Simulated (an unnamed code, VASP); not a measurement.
# Cross-check of InTeF between VASP and the unnamed code

Wanted: the spread between two codes on one cell, functional and k mesh. The cell is invented: As first built, before any earlier steps moved the atoms: it takes the YSF structure with some of its atoms replaced by other elements, volume scaled by an estimate. It may not be a known or stable phase. The cell comes out of the VASP series on this material, whose earlier steps may have relaxed, scaled or displaced it; both programs get it as it stands.

Main program and level: unnamed code; plane waves, with VASP 6.6.1 beside it; zone-centre phonons at r2SCAN.

## Step 1: The structure

The structure is tetragonal, space group P4/nmm (No. 129). The conventional cell has a = 3.793 Å, b = 3.793 Å, c = 9.027 Å, α = 90.00°, β = 90.00°, γ = 90.00°. Nearest to Te lie 4 In at 3.02 Å. Nearest to In lie 4 F at 2.43 Å and 4 Te at 3.02 Å. Nearest to F lie 4 In at 2.43 Å. As first built, before any earlier steps moved the atoms: sites of the YSF structure (space group 129) filled with other elements, volume scaled by an estimate. Farther neighbours and most contacts between anions are not listed.

## Step 2: unnamed code: zone-centre phonons, r2SCAN

The unnamed code runs on its default PAW (the set named soft_2) files.

Second derivatives magnify differences that forces hide, and they need a tight electronic threshold.

input.yaml

```yaml
crystal:
  lattice:
    - [3.7926613688, 0.0, 0.0]
    - [0.0, 3.7926613688, 0.0]
    - [0.0, 0.0, 9.0271307257]
  atoms:
    - { symbol: Te, position: [0.0, 0.5, 0.6779523072] }
    - { symbol: Te, position: [0.5, 0.0, 0.3220476928] }
    - { symbol: In, position: [0.0, 0.5, 0.1676332449] }
    - { symbol: In, position: [0.5, 0.0, 0.8323667551] }
    - { symbol: F, position: [0.0, 0.0, 0.0] }
    - { symbol: F, position: [0.5, 0.5, 0.0] }
hamiltonian:
  xc: r2scan
  pseudopotentials: { kind: paw }
kpoints:
  mp_grid: { grid: [8, 8, 4] }
scf:
  occupations: { method: methfessel_paxton, width: 0.2 }
phonons:
  method: dfpt
  qpoints: [[0, 0, 0]]
```

Command:

```console
> dft run input.yaml --threads 4 --pin off --max-ram 9216MiB --backend cpu --events-out ev --progress --plain --runs-dir out
```

Numbers of over 12 decimals in the logs are rounded to 6 here.

Log:

```text
Engine: dft, aarch64-unknown-linux-gnu
Pseudopotentials: kind: paw
Pseudopotential: Te, paw, valence charge 16, recommended cutoff 500 eV (meta_gga), Te.paw
Pseudopotential: In, paw, valence charge 13, recommended cutoff 500 eV (meta_gga), In.paw
Pseudopotential: F, paw, valence charge 7, recommended cutoff 500 eV (meta_gga), F.paw
Functional definition: r2SCAN
  parameter k0 = 0.174
  parameter k1 = 0.065
  parameter a1 = 4.9479
  exchange = r2scan_x(k0 = k0, k1 = k1, a1 = a1)
  correlation = r2scan_c
Crystal: 6 atoms, lattice volume = 129.849 Å³
Basis set: ecut = 500 eV, 3289 PW (Γ), exchange–correlation on 180×180×432 points (216 copies of the dense FFT grid, shifted against one another)
Bands: 44, of which v1, the nominal top of the filled ones, is band 36 counted from 1 (35 counted from 0)
Symmetry: 16 space group operations
k-points: 90 of 256 (irreducible under 2 space group operations, time reversal used)
Non-local potential: Te, projectors of the file, l = 0: 2, l = 1: 2, l = 2: 2, l = 3: 2
Non-local potential: In, projectors of the file, l = 0: 2, l = 1: 2, l = 2: 2, l = 3: 2
Non-local potential: F, projectors of the file, l = 0: 2, l = 1: 2, l = 2: 1
PAW form: soft (Blöchl's): semilocal exchange-correlation on the pseudo side does not see the compensation charge
PAW frozen core: Te, regenerated for the run's functional (the file was generated under x = pbe(κ = 0.804, μ = 0.219515), c = pbe(β = 0.066725))
PAW frozen core: In, regenerated for the run's functional (the file was generated under x = pbe(κ = 0.804, μ = 0.219515), c = pbe(β = 0.066725))
PAW frozen core: F, regenerated for the run's functional (the file was generated under x = pbe(κ = 0.804, μ = 0.219515), c = pbe(β = 0.066725))
PAW one-centre angular grid: Te, 590 points (default); XC on 160 Gauss nodes
PAW one-centre angular grid: In, 590 points (default); XC on 289 of its mesh's 2783 points in the sphere
PAW one-centre angular grid: F, 302 points (default); XC on 160 Gauss nodes
Initial density: superposition of atomic densities (neutral atoms: chi_scale 0, normalization atom), corrected by the library's trained network
Initial wavefunctions: pseudopotential atomic-orbital guess
Functional: x = r2scan, c = r2scan; τ floored in thin density (d = 2e-4 eV/Å³)
SCF iter   1: F=—  HF=-26834.501091 eV  |F-HF|=—  |Δ(HF+E_count)|=         —  Δρ=7.88e-3  dr2=7.16e-2  dr2_τ=5.75e-2  ethr=1.77e-3  ⟨swp⟩=6.8  Hψ=16904  notcnv=0
preconditioner: auto → LDOS  [insulator: Δε(μ)=0.182 eV  Ē_g=14.221 eV  σ=0.200 eV  W_gap=0.56  n_scr=38 (ndim 8)  ℏωp=22.6 eV  f_vac=0.010  D(μ)=1.18/eV (n_scr^D=2)  ε∞_Penn≈3.5  β→1.0]
SCF iter   2: F=—  HF=-26834.566158 eV  |F-HF|=—  |Δ(HF+E_count)|=   6.51e-2  S|Δr|=    0.00e0  Δρ=7.36e-3  dr2=4.84e-2  dr2_τ=3.28e-3  ethr=9.94e-5  ⟨swp⟩=2.0  Hψ=7495  notcnv=0  defer=218
SCF iter   3: F=—  HF=-26834.551278 eV  |F-HF|=—  |Δ(HF+E_count)|=   1.49e-2  S|Δr|=    0.00e0  Δρ=1.88e-3  dr2=4.01e-3  dr2_τ=2.33e-4  ethr=6.73e-5  ⟨swp⟩=2.0  Hψ=6055  notcnv=0  defer=218
SCF iter   4: F=—  HF=-26834.550423 eV  |F-HF|=—  |Δ(HF+E_count)|=   8.55e-4  S|Δr|=    0.00e0  Δρ=3.47e-4  dr2=1.09e-4  dr2_τ=5.40e-6  ethr=5.57e-6  ⟨swp⟩=2.0  Hψ=6055  notcnv=0  defer=218
SCF iter   5: F=—  HF=-26834.550416 eV  |F-HF|=—  |Δ(HF+E_count)|=   6.72e-6  S|Δr|=    0.00e0  Δρ=7.66e-5  dr2=9.29e-6  dr2_τ=2.51e-7  ethr=1.52e-7  ⟨swp⟩=2.0  Hψ=6595  notcnv=0  defer=218
SCF iter   6: F=—  HF=-26834.550423 eV  |F-HF|=—  |Δ(HF+E_count)|=   7.23e-6  S|Δr|=    0.00e0  Δρ=4.12e-5  dr2=4.20e-6  dr2_τ=1.32e-7  ethr=1.29e-8  ⟨swp⟩=2.0  Hψ=6633  notcnv=0  defer=218
SCF iter   7: F=—  HF=-26834.550422 eV  |F-HF|=—  |Δ(HF+E_count)|=   1.43e-6  S|Δr|=    0.00e0  Δρ=7.51e-6  dr2=6.00e-8  dr2_τ=9.72e-9  ethr=5.84e-9  ⟨swp⟩=3.0  Hψ=7164  notcnv=0  defer=192
SCF iter   8: F=—  HF=-26834.550422 eV  |F-HF|=—  |Δ(HF+E_count)|=   5.89e-8  S|Δr|=    0.00e0  Δρ=2.43e-6  dr2=5.94e-9  dr2_τ=4.79e-10  ethr=8.33e-11  ⟨swp⟩=2.0  Hψ=5879  notcnv=0  defer=192
SCF iter   9: F=—  HF=-26834.550422 eV  |F-HF|=—  |Δ(HF+E_count)|=   7.61e-9  S|Δr|=    0.00e0  Δρ=6.29e-7  dr2=3.39e-10  dr2_τ=2.46e-11  ethr=8.25e-12  ⟨swp⟩=2.0  Hψ=5820  notcnv=0  defer=189
SCF iter  10: F=—  HF=-26834.550422 eV  |F-HF|=—  |Δ(HF+E_count)|=  3.46e-10  S|Δr|=    0.00e0  Δρ=1.92e-7  dr2=3.41e-11  dr2_τ=2.93e-12  ethr=1.00e-12  ⟨swp⟩=2.0  Hψ=6236  notcnv=0  defer=189
SCF iter  11: F=-26834.550422 eV  HF=-26834.550422 eV  |F-HF|=1.46e-11  |Δ(HF+E_count)|=  1.09e-11  S|Δr|=    0.00e0  Δρ=4.59e-8  dr2=1.08e-12  dr2_τ=1.05e-13  ethr=1.00e-12  ⟨swp⟩=11.8  Hψ=20649  notcnv=0
SCF 1 converged in 11 iterations: F = -26834.550422 eV  dr2 = 1.08e-12
  greatest PAW one-centre occupation: 0.997 electrons in one spin orbital (limit 2), on the Te atom at site 1 (counted from 0), in its partial waves of l = 2
DFPT response loops at Γ: preconditioner auto → Kerker (q_TF=auto, 2.473 Å⁻¹) (partly filled bands, converged f_vac=0.012); β = 1.00, the filter's whole step (`scf.mixing.beta` (0.50) is not read by the response loops under this deck's `scf.mixing.preconditioner`; to damp them name `kerker` or `kerker_dos`, under which they read `scf.mixing.beta`, and type it under 1.00, their step now; both keys bind the ground state too); Broyden in place of MSR1
SCF converged after 11 iterations
Stability not checked: this state was not tested for a lower state beside it, because cold or Methfessel-Paxton smearing, or corrected tetrahedra, fill the levels in a way that the test cannot read (fill_not_monotonic; see scf.lower_state_search)
Free energy (F): -26834.550422 eV
Harris-Foulkes:  -26834.550422 eV  (|F-HF|=1.46e-11)
Internal energy: -26834.554147 eV  (E = F + TS)
E sigma→0 (E₀):  -26834.551353 eV
Entropy (-TS):   0.003726 eV (0.621 meV/atom)
Fermi energy:    8.846791 eV
Step filling:    the computed levels leave a gap of 0.0132 eV = 0.1 smearing widths at the electron count; against every level under it full and every level over it empty, smearing changes F+E_penalty+E_count by +0.747 meV and its σ→0 estimate by -0.184 meV
--- Per-component energies (eV) ---
  E_band       = -650.689559
  E_kinetic    = 1262.086713
  E_local      = -6310.345437  (includes V_loc(G=0)·N_el)
  E_nonlocal   = 263.843277
  E_hartree    = 3153.692420
  E_xc         = -788.576808
  E_vxc        = -664.841034  (∫ρ·V_xc dr)
  E_paw        = -18151.826668  (= ΣΔE_a)
  E_vpaw       = -1553.113278  (= ΣTr[D̂ρ^β])
  E_aug_tail   = 0.002032  (compensation charges beyond the density's cutoff)
  E_vtau       = 44.293344  (kinetic-family band-sum trace: ∫τ·v_τ [+ j·A + Jᵃ·Aᵃ] dr)
  E_ewald      = -6265.867696
  E_core_change = 2.438020  (= ΣΔE_core)
  E_smearing   = 0.003726  (= −TS)
  E_closure    = -0.000000  (closes the sum)
  Σ components = -26834.550422   (vs F -26834.550422, Δ=0.00e0)
--- Band table (eV; the first three rows and the last of 90) ---
  k-point 0: bands = [... 32 lower, 8.3570, 8.3570, 8.5280, 8.5280, 9.4672, 10.6558, 12.4208, 13.9432, ... 4 higher]
  k-point 1: bands = [... 32 lower, 8.2522, 8.2522, 8.6442, 8.6442, 9.6796, 10.7806, 12.1775, 14.3538, ... 4 higher]
  k-point 2: bands = [... 32 lower, 8.1897, 8.1897, 8.7181, 8.7181, 9.8365, 10.9226, 11.9965, 14.6153, ... 4 higher]
  k-point 89: bands = [... 32 lower, 5.6544, 5.6544, 6.9339, 6.9339, 8.2455, 8.2455, 13.5332, 13.5332, ... 4 higher]
--- Phonons (Γ-DFPT): 6 representative perturbations + reference, on 90 of 256 k-points (Σ response iterations 58) ---
  k mesh reduced under 2 symmetry operations, with k and −k counted as one. Each operation leaves every solved perturbation unchanged. A smaller set is not considered because the functional reads the kinetic-energy density
  ASR residual: 5.682e-5 → 0.000e0 eV/Å²; symmetrization residual: 2.516e-5 eV/Å²
  ASR residual per site (eV/Å²): 2.81e-5 2.81e-5 2.14e-5 2.14e-5 5.68e-5 5.68e-5
  Γ frequencies (cm⁻¹): 0.00 0.00 0.00 29.67 29.67 80.65 80.65 91.80 93.27 93.27 93.39 99.00 99.00 171.17 220.40 246.46 280.21 280.21
  non-analytic LO–TO correction: not included (Born effective charges unavailable; polar crystals: no LO–TO splitting at Γ)
--- Phonons (arbitrary-q DFPT): 1 explicit q-point ---
  q = [0, 0, 0] (of the zone-centre solve; hermiticity 7.35e-6, symmetrization 1.23e-9): -0.00 0.00 0.00 29.67 29.67 80.65 80.65 91.80 93.27 93.27 93.39 99.00 99.00 171.17 220.40 246.46 280.21 280.21
  sum rule: each row above includes the acoustic sum rule's correction from the zone centre's row sums; it moved no ω² by more than (0.90 cm⁻¹)²
```

It took 10 min on 4 threads of Arm Neoverse V1, shared host; peak memory 5 GiB.

Reading the cycles: dr2 is the Hartree energy of the density residual (eV), the measure of convergence; HF is the Harris–Foulkes estimate of the energy, which meets the free energy F at convergence.

(Part 1 of 2 ends here.)

[Lines on the potential files, build, host, timing and source positions are cut from VASP's logs without a mark.]

[Logs are printed without paths, hosts, clocks, repeated set-up lines and the standing remarks that a program may print on its own settings, such as how far it seeks lower states.]

[Hosts, paths, dates, database ids (printed as entryN), source tags and the programs' standing remarks are cut or masked in the printed files.]
